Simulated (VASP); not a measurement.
# SbAs (R-3m) in VASP: a series of runs, part 2 of 5

VASP 6.6.1. The steps go on from the part before.

### Step 3. Electric field gradients, PBEsol (24.33 Å³/atom)

INCAR reads:

```
SYSTEM = SbAs
  PREC = Accurate
  ENCUT = 520
  EDIFF = 1E-8
  ISMEAR = -1
  SIGMA = 0.05
  LREAL = .FALSE.
  LASPH = .TRUE.
  NELM = 60
  ALGO = Normal
  ISIF = 2
  LWAVE = .FALSE.
  LCHARG = .FALSE.
  GGA = PS
  LEFG = .TRUE.
  NBANDS = 12
```

KPOINTS reads:

```
regular mesh
0
G
  11 11 11
  0 0 0
```

POSCAR reads:

```
SbAs
1.0
    1.9855462169      1.1463556428      3.5635087450
   -1.9855462169      1.1463556428      3.5635087450
    0.0000000000     -2.2927112857      3.5635087450
Sb As
1 1
Direct
    0.5000000000      0.5000000000      0.5000000000
    0.0000000000      0.0000000000      0.0000000000
```

Potentials or basis: VASP PAW PBE potentials, release 64 (Sb, As).

On the command line:

```sh
$ cat potpaw_PBE.64/Sb/POTCAR potpaw_PBE.64/As/POTCAR > POTCAR
$ mpirun -np 1 vasp_std > vasp.out
```

OUTCAR:

```text
SYSTEM = SbAs
   PREC = Accurate
   ENCUT = 520
   EDIFF = 1E-8
   ISMEAR = -1
   LREAL = .FALSE.
   LASPH = .TRUE.
   NELM = 60
   ISIF = 2
   GGA = PS

 ion  position               nearest neighbor table
   1  0.500  0.500  0.500-   2 2.90   2 2.90   2 2.90   2 2.90   2 2.90   2 2.90
   2  0.000  0.000  0.000-   1 2.90   1 2.90   1 2.90   1 2.90   1 2.90   1 2.90

  LATTYP: Found a trigonal (rhomboedric) cell.
 ALAT       =     4.2373481819
 COS(alpha) =     0.5608613182

  Lattice vectors:

 A1 = (   1.9855462169,   1.1463556428,   3.5635087450)
 A2 = (  -1.9855462169,   1.1463556428,   3.5635087450)
 A3 = (   0.0000000000,  -2.2927112857,   3.5635087450)

Analysis of symmetry for initial positions (statically):
=====================================================================
 Subroutine PRICEL returns:
 Original cell was already a primitive cell.

 Routine SETGRP: Setting up the symmetry group for a
 trigonal (rhombohedral) supercell.

 Subroutine GETGRP returns: Found 12 space group operations
 (whereof 12 operations were pure point group operations)
 out of a pool of 12 trial point group operations.

The static configuration has the point symmetry D_3d.

Analysis of symmetry for dynamics (positions and initial velocities):
=====================================================================
 Subroutine PRICEL returns:
 Original cell was already a primitive cell.

 Routine SETGRP: Setting up the symmetry group for a
 trigonal (rhombohedral) supercell.

 Subroutine GETGRP returns: Found 12 space group operations
 (whereof 12 operations were pure point group operations)
 out of a pool of 12 trial point group operations.

The dynamic configuration has the point symmetry D_3d.

 Subroutine INISYM returns: Found 12 space group operations
 (whereof 12 operations are pure point group operations),
 and found     1 'primitive' translations

----------------------------------------------------------------------------------------

                                     Primitive cell

  volume of cell :      48.6663

  direct lattice vectors                    reciprocal lattice vectors
     1.985546217  1.146355643  3.563508745     0.251819875  0.145388273  0.093540765
    -1.985546217  1.146355643  3.563508745    -0.251819875  0.145388273  0.093540765
     0.000000000 -2.292711286  3.563508745     0.000000000 -0.290776545  0.093540765

  length of vectors
     4.237348182  4.237348182  4.237348182     0.305451917  0.305451917  0.305451917

  position of ions in fractional coordinates (direct lattice)
     0.500000000  0.500000000  0.500000000
     0.000000000  0.000000000  0.000000000

  ion indices of the primitive-cell ions
   primitive index   ion index
                 1           1
                 2           2

----------------------------------------------------------------------------------------

 KPOINTS: regular mesh

Automatic generation of k-mesh.
 Grid dimensions read from file:
[... 75 lines left out ...]
   PSTRESS=    0.0 pullay stress
   NELECT =      10.0000    total number of electrons
   NUPDOWN=      -1.0000    fix difference up-down
   EMIN   =  10.00;   EMAX   =-10.00  energy-range for DOS
   EFERMI =   0.00;   METHOD = LEGACY
   ISMEAR =    -1;   SIGMA  =   0.05  broadening in eV -4-tet -1-fermi 0-gaus
   EFERMI_NEDOS =   21; number of points for ismear=-14 and -15
   IALGO  =     38    algorithm
   IMIX   =      4    mixing-type and parameters
     AMIX     =   0.40;   BMIX     =  1.00
     AMIX_MAG =   1.60;   BMIX_MAG =  1.00
  volume/ion in A,a.u.               =      24.33       164.21
  Fermi-wavevector in a.u.,A,eV,Ry     =   0.966048  1.825566 12.697618  0.933249
  Thomas-Fermi vector in A             =   2.095816
   LORBIT       =      0    0 simple, 1 ext, 2 COOP (PROOUT), +10 PAW based schemes
   GGA     = PS    functional components
   LHFCALC =     F    Hartree Fock is set to
   AEXX    =    0.0000 exact exchange contribution
   IVDW    =     0    specifies the selected vdW correction
   LEPSILON=     F    determine dielectric tensor
   LRPA    =     F    only Hartree local field effects (RPA)
 non-spin polarized calculation
  energy-cutoff  :      520.00
  volume of cell :       48.67
 maximum number of plane-waves:      1334
   NGX = 15   NGY = 15   NGZ = 15

 number of electron      10.0000000 magnetization

 Free energy of the ion-electron system (eV)
  ---------------------------------------------------
  ext. energy  EPLUGINS =         0.00000000
  ---------------------------------------------------
  free energy    TOTEN  =        -9.58578304 eV

  energy without entropy =       -9.57798991  energy(sigma->0) =       -9.58188648

 E-fermi :   6.7191     XC(G=0): -10.1784

 val. band max:        6.7142473271   @ k =  -0.4545   0.4545   0.3636
 cond. band min:       6.7362520332   @ k =  -0.2727   0.1818   0.0000
 fundamental gap:      0.0220047061
 Fermi energy:         6.7191359087

 k-point     1 :       0.0000    0.0000    0.0000
  band No.  band energies     occupation
      1      -6.9630      2.00000
      2       1.8026      2.00000
      3       4.1691      2.00000
      4       5.4085      2.00000
      5       5.4085      2.00000
      6      10.4261      0.00000
      7      10.4261      0.00000
      8      10.8600      0.00000
      9      11.3691      0.00000
     10      12.5312      0.00000
     11      12.5312      0.00000
     12      14.5173      0.00000
[... 331 lines left out ...]
 k-point    24 :      -0.1818    0.1818    0.0000
  band No.  band energies     occupation
      1      -5.8651      2.00000
      2      -0.7646      2.00000
      3       3.3656      2.00000
      4       5.7593      2.00000
      5       6.6949      1.23791
      6       6.7704      0.52770
      7       6.9146      0.03933
      8      11.2136      0.00000
      9      12.2927      0.00000
     10      12.9240      0.00000
     11      15.9136      0.00000
     12      16.6224      0.00000

 [... further k-points ...]
[... 5 lines left out ...]
  --------------------------------------------------------------------------------------
  -------------------------------------------------------------------------------------
  Total       -0.0385278     -0.0385278     -1.1834428      0.0000000      0.0000000      0.0000000
  in kB       -1.2683988     -1.2683988    -38.9609391      0.0000000      0.0000000      0.0000000
  external PRESSURE =     -13.8325789 kB  Pullay stress =       0.0000000 kB

 VOLUME and BASIS-vectors are now :
 -----------------------------------------------------------------------------
  energy-cutoff  :      520.00
  volume of cell :       48.67
      direct lattice vectors                 reciprocal lattice vectors
     1.985546217  1.146355643  3.563508745     0.251819875  0.145388273  0.093540765
    -1.985546217  1.146355643  3.563508745    -0.251819875  0.145388273  0.093540765
     0.000000000 -2.292711286  3.563508745     0.000000000 -0.290776545  0.093540765

 POSITION                                       TOTAL-FORCE (eV/Angst)
 -----------------------------------------------------------------------------------
      0.00000     -0.00000      5.34526         0.000000     -0.000000      0.000000
      0.00000      0.00000      0.00000        -0.000000      0.000000      0.000000
 -----------------------------------------------------------------------------------
    total drift:                               -0.000000     -0.000000     -0.000000

  FREE ENERGIE OF THE ION-ELECTRON SYSTEM (eV)
  ---------------------------------------------------
  free  energy   TOTEN  =        -9.5857830399 eV

  energy  without entropy=       -9.5779899133  energy(sigma->0) =       -9.58188648

 Electric field gradients (V/A^2)
---------------------------------------------------------------------
 ion       V_xx      V_yy      V_zz      V_xy      V_xz      V_yz
---------------------------------------------------------------------
   1     -12.243   -12.243    24.486     0.000    -0.000     0.000
   2     -19.287   -19.287    38.575     0.000    -0.000     0.000
---------------------------------------------------------------------

 Electric field gradients after diagonalization (V/A^2)
 (convention: |V_zz| > |V_xx| > |V_yy|)
----------------------------------------------------------------------
 ion       V_xx      V_yy      V_zz     asymmetry (V_yy - V_xx)/ V_zz
----------------------------------------------------------------------
   1     -12.243   -12.243    24.486       0.000
   2     -19.287   -19.287    38.575       0.000
----------------------------------------------------------------------

           NMR quadrupolar parameters

 Cq : quadrupolar parameter    Cq=e*Q*V_zz/h
 eta: asymmetry parameters     (V_yy - V_xx)/ V_zz
 Q  : nuclear electric quadrupole moment in mb (millibarn)
----------------------------------------------------------------------
 ion       Cq(MHz)       eta       Q (mb)
----------------------------------------------------------------------
   1       0.059       0.000       1.000
   2       0.093       0.000       1.000
----------------------------------------------------------------------
```

OSZICAR:

```text
N       E                     dE             d eps       ncg     rms          rms(c)
DAV:   1     0.244515035969E+02    0.24452E+02   -0.39313E+03  3504   0.688E+02
DAV:   2    -0.809687783198E+01   -0.32548E+02   -0.31218E+02  4680   0.107E+02
DAV:   3    -0.964498124892E+01   -0.15481E+01   -0.15221E+01  4264   0.221E+01
DAV:   4    -0.965597854190E+01   -0.10997E-01   -0.10996E-01  4052   0.226E+00
DAV:   5    -0.965606707107E+01   -0.88529E-04   -0.88528E-04  4348   0.226E-01    0.291E+00
DAV:   6    -0.958742692213E+01    0.68640E-01   -0.28758E-01  3824   0.166E+00    0.173E+00
DAV:   7    -0.958654009642E+01    0.88683E-03   -0.20713E-02  4364   0.712E-01    0.707E-01
DAV:   8    -0.958581611859E+01    0.72398E-03   -0.18877E-03  3776   0.196E-01    0.915E-02
DAV:   9    -0.958578420066E+01    0.31918E-04   -0.43346E-04  3972   0.898E-02    0.479E-02
DAV:  10    -0.958578285557E+01    0.13451E-05   -0.30381E-05  4152   0.321E-02    0.519E-03
DAV:  11    -0.958578325754E+01   -0.40196E-06   -0.23494E-06  4232   0.849E-03    0.261E-03
DAV:  12    -0.958578304149E+01    0.21605E-06   -0.71846E-08  4164   0.165E-03    0.418E-04
DAV:  13    -0.958578303986E+01    0.16300E-08   -0.42072E-09  2700   0.312E-04
   1 F= -.95857830E+01 E0= -.95818865E+01  d E =-.779313E-02
```

stdout:

```text
POSCAR found type information on POSCAR SbAs
 POSCAR found :  2 types and       2 ions
 scaLAPACK will be used
 -----------------------------------------------------------------------------
|                                                                             |
|                                                                             |
|     You enforced a specific xc type in the INCAR file but a different       |
|     I HOPE YOU KNOW WHAT YOU ARE DOING!                                     |
|                                                                             |
 -----------------------------------------------------------------------------

 LDA part: xc-table for (Slater+PW92), standard interpolation
 POSCAR, INCAR and KPOINTS ok, starting setup
 FFT: planning ... GRIDC
 FFT: planning ... GRID_SOFT
 FFT: planning ... GRID
 WAVECAR not read
 entering main loop
ion   1

ion   2
```

Run time: 27 s. Hardware: 1 thread of Intel Xeon 6975P-C (Granite Rapids), shared host; peak memory 0.24 GiB.

What came out:

```
Free energy                             : -9.5858 eV
Pressure                                : -1.4 GPa
Band gap on the k mesh                  : zero (bands 5 and 6 overlap by 0.96 eV)
Largest electric field gradient by atom : Sb +24.5; As +38.6 V/Å²
```

Levels at points of the mesh, in eV from the Fermi level:
```
           k point  band 1  band 2  band 3  band 4  band 5  band 6  band 7  band 8  band 9  band 10
(0.00, 0.00, 0.00)  -13.68   -4.92   -2.55   -1.31   -1.31    3.71    3.71    4.14    4.65     5.81
```

Electric field gradients, principal values (V/Å²):
```csv
atom,least,middle,greatest (by size)
1 Sb,-12.243,-12.243,24.486
2 As,-19.287,-19.287,38.575
```

Caveat: without QUAD_EFG the Cq values of the log hold for a quadrupole moment of 1 mb, not for the nuclei; the PAW data sets were made with another functional, which shifts forces and pressure a little; spin-orbit coupling is left out, which moves the levels of the heavy elements.

(Continued in part 3 of 5.)

The gap in the log of VASP goes by the Fermi energy; the results here count the filled bands.